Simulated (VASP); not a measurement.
Input of a VASP 6.6.1 run:

File INCAR:

```
SYSTEM = ScSi2
  PREC = Accurate
  ENCUT = 520
  EDIFF = 1E-7
  ISMEAR = -1
  SIGMA = 0.05
  LREAL = .False.
  LASPH = .True.
  NELM = 100
  ALGO = Normal
  ISIF = 2
  LWAVE = .False.
  LCHARG = .False.
  GGA = PE
  NBANDS = 16
```

Contents of KPOINTS:

```
Automatic mesh
0
Gamma
  8 8 7
  0 0 0
```

POSCAR

```
ScSi2
1.0
    3.6600000000      0.0000000000      0.0000000000
   -1.8300000000      3.1696529779      0.0000000000
    0.0000000000      0.0000000000      3.8700000000
Sc Si
1 2
Direct
   -0.0001940000      0.0028230000     -0.0122770000
    0.6745880000      0.3464430000      0.5095350000
    0.3232120000      0.6743660000      0.4999980000
```

Potentials or basis: VASP PAW PBE potentials, release 64 (Sc_sv, Si).

Run with:

```sh
$ cat potpaw_PBE.64/Sc_sv/POTCAR potpaw_PBE.64/Si/POTCAR > POTCAR
$ mpirun -np 1 vasp_std > vasp.out
```

Question: Predict the pressure.

Answer: 25.7 GPa.

Question: What does it give for the band gap on the k mesh?

Answer: None (metal or under the smearing width).

Question: What does it give for the largest force?

Answer: 1.663 eV/Å.

Stress tensor (GPa, compression positive):
```
39.65  5.48 -0.21
 5.48 36.00  0.12
-0.21  0.12  1.35
```

Run time: the PBE single point behind this (3 atoms in its input) needed 80 s of wall time on one MPI rank of Intel Xeon Platinum 8559C (Emerald Rapids). The host was shared, so the time is rough.
